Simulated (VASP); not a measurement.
# Si30Sn (a cell with a defect) in VASP: single point with PBE

Aim: the single point of Si30Sn (a cell with a defect) with PBE.

Everything below comes from runs of VASP 6.6.1. Logs are shortened: lines on timing, memory, paths and dates and some standing lists are left out, and cuts for length are marked.

**1. The cell of the first run**

The cell holds a defect, 31 atoms: a = 9.474 Å, b = 9.474 Å, c = 9.474 Å, α = 109.47°, β = 109.47°, γ = 109.47°.

**2. Single point, PBE**

INCAR

```
SYSTEM = Si30Sn
PREC = Accurate
ENCUT = 400
EDIFF = 1E-6
ISMEAR = -1
SIGMA = 0.01
LREAL = Auto
LASPH = .TRUE.
NELM = 120
ALGO = Normal
ISIF = 2
LWAVE = .FALSE.
LCHARG = .TRUE.
GGA = PE
LELF = .TRUE.
LVHAR = .TRUE.
NBANDS = 88
GGA_COMPAT = .FALSE.
```

KPOINTS

```
Automatic mesh
0
Gamma
  1 1 1
  0.25 0.25 0.25
```

POSCAR

```
Si30Sn
1.0
   -5.4697269700      5.4697269700      5.4697269700
    5.4697269700     -5.4697269700      5.4697269700
    5.4697269700      5.4697269700     -5.4697269700
Si Sn
30 1
Direct
   -0.0038836491     -0.0029394520      0.2474212163
   -0.0020633571      0.2503355300     -0.0016719299
    0.0001536640      0.5012762090      0.7461552510
    0.0032749349      0.7481366113      0.5000335510
    0.2476783590      0.0010521549      0.0003312780
    0.2486351709      0.2495883263      0.7519356126
    0.2487397465      0.7517052538      0.2487681757
    0.4996828023      0.0025554292      0.7509652717
    0.4837863964      0.2544913133      0.5000987280
    0.4909741409      0.5038687516      0.2531691266
    0.4993170619      0.7517858794      0.0007527798
    0.7470571241      0.0047947549      0.4997736660
    0.7544127929      0.2554993161      0.2542584863
    0.7469144296      0.5004763519      0.0001650905
    0.7396233893      0.7511628135      0.7473969948
   -0.0015933154      0.0001170991      0.4998367405
    0.0053169930      0.2485324235      0.2484257455
   -0.0010455732      0.5010490496     -0.0010840578
   -0.0067314146      0.7490031993      0.7467654277
    0.2459235182     -0.0010774761      0.2487604971
    0.2478929949      0.2512577881      0.0015184487
    0.2563797988      0.4999106930      0.7508474413
    0.2595624074      0.7496846776      0.4997874693
    0.5006844976      0.0025270000      0.0013350758
    0.4972323143      0.2500025152      0.7512310071
    0.4984964542      0.7536685145      0.2501730904
    0.7476964613      0.0027196970      0.7490080442
    0.7414247589      0.2569063333      0.5000873928
    0.7458378677      0.5023343971      0.2539528038
    0.7459087121      0.7490091411     -0.0021925226
    0.3566428472      0.4961502676      0.4989953822
```

Potentials or basis: VASP PAW PBE potentials, release 64 (Si, Sn_d).

Command:

```bash
> cat potpaw_PBE.64/Si/POTCAR potpaw_PBE.64/Sn_d/POTCAR > POTCAR
> mpirun -np 1 vasp_std > vasp.out
```

OUTCAR:

```text
SYSTEM = Si30Sn
   PREC = Accurate
   ENCUT = 400
   EDIFF = 1E-6
   ISMEAR = -1
   LREAL = Auto
   LASPH = .TRUE.
   NELM = 120
   ISIF = 2
   GGA = PE

 ion  position               nearest neighbor table
   1  0.996  0.997  0.247-  17 2.35  20 2.36  30 2.36  16 2.37
   2  0.998  0.250  0.998-  17 2.35  21 2.36  27 2.36  18 2.37
   3  0.000  0.501  0.746-  19 2.37  28 2.37  18 2.40  22 2.42
   4  0.003  0.748  0.500-  19 2.37  29 2.37  16 2.40  23 2.42
   5  0.248  0.001  0.000-  20 2.37  21 2.37  24 2.39  19 2.40
   6  0.249  0.250  0.752-  22 2.35  25 2.36  21 2.36  16 2.37
[... 22 lines left out ...]
  29  0.746  0.502  0.254-  13 2.37   4 2.37  14 2.40  10 2.42
  30  0.746  0.749  0.998-  11 2.35  15 2.36   1 2.36  14 2.37
  31  0.357  0.496  0.499-  17 2.83  22 2.84  23 2.84   9 2.92  10 3.01  15 3.04

  LATTYP: Found a body centered cubic cell.
 ALAT       =    10.9394539400

  Lattice vectors:

 A1 = (  -5.4697269700,   5.4697269700,   5.4697269700)
 A2 = (   5.4697269700,  -5.4697269700,   5.4697269700)
 A3 = (   5.4697269700,   5.4697269700,  -5.4697269700)

Analysis of symmetry for initial positions (statically):
=====================================================================
 Subroutine PRICEL returns:
 Original cell was already a primitive cell.

 Routine SETGRP: Setting up the symmetry group for a
 body centered cubic supercell.

 Subroutine GETGRP returns: Found  1 space group operations
 (whereof  1 operations were pure point group operations)
 out of a pool of 48 trial point group operations.

The static configuration has the point symmetry C_1 .

Analysis of symmetry for dynamics (positions and initial velocities):
=====================================================================
 Subroutine PRICEL returns:
 Original cell was already a primitive cell.

 Routine SETGRP: Setting up the symmetry group for a
 body centered cubic supercell.

 Subroutine GETGRP returns: Found  1 space group operations
 (whereof  1 operations were pure point group operations)
 out of a pool of 48 trial point group operations.

The dynamic configuration has the point symmetry C_1 .

 Subroutine INISYM returns: Found  1 space group operations
 (whereof  1 operations are pure point group operations),
 and found     1 'primitive' translations

----------------------------------------------------------------------------------------

                                     Primitive cell

  volume of cell :     654.5713

  direct lattice vectors                    reciprocal lattice vectors
    -5.469726970  5.469726970  5.469726970     0.000000000  0.091412241  0.091412241
     5.469726970 -5.469726970  5.469726970     0.091412241  0.000000000  0.091412241
     5.469726970  5.469726970 -5.469726970     0.091412241  0.091412241  0.000000000

  length of vectors
     9.473845016  9.473845016  9.473845016     0.129276431  0.129276431  0.129276431

  position of ions in fractional coordinates (direct lattice)
     0.996116351  0.997060548  0.247421216
     0.997936643  0.250335530  0.998328070
     0.000153664  0.501276209  0.746155251
     0.003274935  0.748136611  0.500033551
     0.247678359  0.001052155  0.000331278
     0.248635171  0.249588326  0.751935613
[... 23 lines left out ...]
     0.745908712  0.749009141  0.997807477
     0.356642847  0.496150268  0.498995382

  ion indices of the primitive-cell ions
   primitive index   ion index
                 1           1
                 2           2
                 3           3
                 4           4
                 5           5
                 6           6
[... 23 lines left out ...]
                30          30
                31          31

----------------------------------------------------------------------------------------

 KPOINTS: Automatic mesh

Automatic generation of k-mesh.
 Grid dimensions read from file:
 generate k-points for:    1    1    1

 Generating k-lattice:

  Cartesian coordinates                     Fractional coordinates (reciprocal lattice)
     0.000000000  0.091412241  0.091412241     1.000000000  0.000000000  0.000000000
     0.091412241  0.000000000  0.091412241     0.000000000  1.000000000  0.000000000
     0.091412241  0.091412241  0.000000000     0.000000000  0.000000000  1.000000000

  Length of vectors
     0.129276431  0.129276431  0.129276431

  Shift w.r.t. Gamma in fractional coordinates (k-lattice)
     0.250000000  0.250000000  0.250000000

 Subroutine IBZKPT returns following result:
 ===========================================

 Found      1 irreducible k-points:

 Following reciprocal coordinates:
            Coordinates               Weight
  0.250000  0.250000  0.250000      2.000000
   k-points           NKPTS =      1   k-points in BZ     NKDIM =      1   number of bands    NBANDS=     88
   number of dos      NEDOS =    301   number of ions     NIONS =     31
   total plane-waves  NPLWV = 262144
   dimension x,y,z NGX =    64 NGY =   64 NGZ =   64
   dimension x,y,z NGXF=   128 NGYF=  128 NGZF=  128
   ions per type =              30   1
   NGX,Y,Z   is equivalent  to a cutoff of  11.23, 11.23, 11.23 a.u.
   NGXF,Y,Z  is equivalent  to a cutoff of  22.46, 22.46, 22.46 a.u.
 SYSTEM =  Si30Sn
   PREC   = accura    normal or accurate (medium, high low for compatibility)
   ISTART =      0    job   : 0-new  1-cont  2-samecut
   ICHARG =      2    charge: 1-file 2-atom 10-const
   ISPIN  =      1    spin polarized calculation?
   LNONCOLLINEAR =      F non collinear calculations
   LSORBIT =      F    spin-orbit coupling
   LASPH  =      T    aspherical Exc in radial PAW
   ENCUT  =  400.0 eV  29.40 Ry    5.42 a.u.  15.45 15.45 15.45*2*pi/ulx,y,z
   NELM   =    120;   NELMIN=  2; NELMDL= -5     # of ELM steps
   EDIFF  = 0.1E-05   stopping-criterion for ELM
   LREAL  =      T    real-space projection
   EDIFFG = 0.1E-04   stopping-criterion for IOM
   NSW    =      0    number of steps for IOM
[... 5 lines left out ...]
   TEBEG  =    0.0;   TEEND  =   0.0 temperature during run
   PSTRESS=    0.0 pullay stress
   NELECT =     134.0000    total number of electrons
   NUPDOWN=      -1.0000    fix difference up-down
   EMIN   =  10.00;   EMAX   =-10.00  energy-range for DOS
   EFERMI =   0.00;   METHOD = LEGACY
   ISMEAR =    -1;   SIGMA  =   0.01  broadening in eV -4-tet -1-fermi 0-gaus
   EFERMI_NEDOS =   21; number of points for ismear=-14 and -15
   IALGO  =     38    algorithm
   IMIX   =      4    mixing-type and parameters
     AMIX     =   0.40;   BMIX     =  1.00
     AMIX_MAG =   1.60;   BMIX_MAG =  1.00
  volume/ion in A,a.u.               =      21.12       142.49
  Fermi-wavevector in a.u.,A,eV,Ry     =   0.964845  1.823292 12.666010  0.930925
  Thomas-Fermi vector in A             =   2.094511
   LORBIT       =      0    0 simple, 1 ext, 2 COOP (PROOUT), +10 PAW based schemes
   GGA     = PE    functional components
   LHFCALC =     F    Hartree Fock is set to
   AEXX    =    0.0000 exact exchange contribution
   IVDW    =     0    specifies the selected vdW correction
   LEPSILON=     F    determine dielectric tensor
   LRPA    =     F    only Hartree local field effects (RPA)
 non-spin polarized calculation
  energy-cutoff  :      400.00
  volume of cell :      654.57
 maximum number of plane-waves:     11872
 NGX is ok and might be reduce to    64
   NGX = 31   NGY = 31   NGZ = 31

 number of electron     133.9999997 magnetization

 Free energy of the ion-electron system (eV)
  ---------------------------------------------------
  ext. energy  EPLUGINS =         0.00000000
  ---------------------------------------------------
  free energy    TOTEN  =      -161.06292757 eV

  energy without entropy =     -161.03665898  energy(sigma->0) =     -161.04979327

 E-fermi :   5.8984     XC(G=0):  -9.2809

 val. band max:        5.8929288719   @ k =   0.2500   0.2500   0.2500
 cond. band min:       5.9039293711   @ k =   0.2500   0.2500   0.2500
 fundamental gap:      0.0110004992
 Fermi energy:         5.8984291215

 k-point     1 :       0.2500    0.2500    0.2500
  band No.  band energies     occupation
      1     -15.7422      2.00000
      2     -15.7246      2.00000
      3     -15.7164      2.00000
      4     -15.7080      2.00000
      5     -15.7019      2.00000
      6      -5.4902      2.00000
[... 71 lines left out ...]
     78       7.2319      0.00000
     79       7.3606      0.00000
 [bands above 79 left out]

------------------------ aborting loop because EDIFF is reached ----------------------------------------

  FORCE on cell =-STRESS in cart. coord.  units (eV):
  Direction    XX          YY          ZZ          XY          YZ          ZX
  --------------------------------------------------------------------------------------
  -------------------------------------------------------------------------------------
  Total       -3.9599039     -3.8007820     -2.1020917      5.3361049     -6.1093611      6.0860183
  in kB       -9.6925553     -9.3030768     -5.1452360     13.0610473    -14.9537268     14.8965912
  external PRESSURE =      -8.0469561 kB  Pullay stress =       0.0000000 kB

 VOLUME and BASIS-vectors are now :
 -----------------------------------------------------------------------------
  energy-cutoff  :      400.00
  volume of cell :      654.57
      direct lattice vectors                 reciprocal lattice vectors
    -5.469726970  5.469726970  5.469726970     0.000000000  0.091412241  0.091412241
     5.469726970 -5.469726970  5.469726970     0.091412241  0.000000000  0.091412241
     5.469726970  5.469726970 -5.469726970     0.091412241  0.091412241  0.000000000

 POSITION                                       TOTAL-FORCE (eV/Angst)
 -----------------------------------------------------------------------------------
      1.35849      1.34816      9.54881         0.010977      0.011476      0.006878
      1.37141      9.54976      1.36713         0.002014      0.001078      0.006047
      6.82227      1.34026     -1.33858        -0.001787     -0.002605     -0.000759
      6.80924     -1.33914      1.37497         0.008483     -0.011571     -0.012079
     -1.34717      1.35079      1.35868         0.003374     -0.008424     -0.005059
      4.11810      4.10767     -1.38774        -0.000352     -0.006628     -0.002440
[... 23 lines left out ...]
      5.47469      5.44078      2.71906         0.017198      0.010694      0.004582
      3.49244      1.96630      1.93518        -0.002326      0.016797      0.060571
 -----------------------------------------------------------------------------------
    total drift:                               -0.005651      0.007912     -0.001208

  FREE ENERGIE OF THE ION-ELECTRON SYSTEM (eV)
  ---------------------------------------------------
  free  energy   TOTEN  =      -161.0629275677 eV

  energy  without entropy=     -161.0366589789  energy(sigma->0) =     -161.04979327
```

Run time: 4.5 min. Hardware: 1 thread of Intel Xeon 8259CL, shared host; peak memory 0.53 GiB.

Results:

| Property | Result |
| --- | --- |
| Free energy | -161.0629 eV |
| Pressure | -0.8 GPa |
| Largest force | 0.063 eV/Å |

Forces on the atoms (eV/Å):
```
Si   0.011  0.011  0.007
Si   0.002  0.001  0.006
Si  -0.002 -0.003 -0.001
Si   0.008 -0.012 -0.012
Si   0.003 -0.008 -0.005
Si   0.000 -0.007 -0.002
Si   0.004 -0.003  0.000
Si   0.004 -0.003  0.005
Si  -0.035  0.033  0.007
Si  -0.014 -0.017 -0.016
Si   0.010  0.006 -0.005
Si  -0.009  0.007 -0.007
Si  -0.003 -0.001 -0.001
Si   0.004  0.002 -0.002
Si   0.023 -0.009 -0.036
Si  -0.002  0.001  0.000
Si   0.003  0.004  0.011
Si  -0.001 -0.001  0.002
Si  -0.008 -0.010 -0.015
Si   0.002 -0.007  0.003
Si  -0.009 -0.013  0.000
Si  -0.014  0.005  0.020
Si   0.011 -0.011  0.005
Si  -0.002 -0.005 -0.002
Si   0.005 -0.003  0.001
Si  -0.001  0.000 -0.008
Si   0.002  0.003 -0.006
Si  -0.013  0.014 -0.001
Si   0.006 -0.004 -0.011
Si   0.017  0.011  0.005
Sn  -0.002  0.017  0.061
```

Caveat: the k points lie up to 0.81 Å⁻¹ apart; spin-orbit coupling is left out, which moves the levels of the heavy elements.
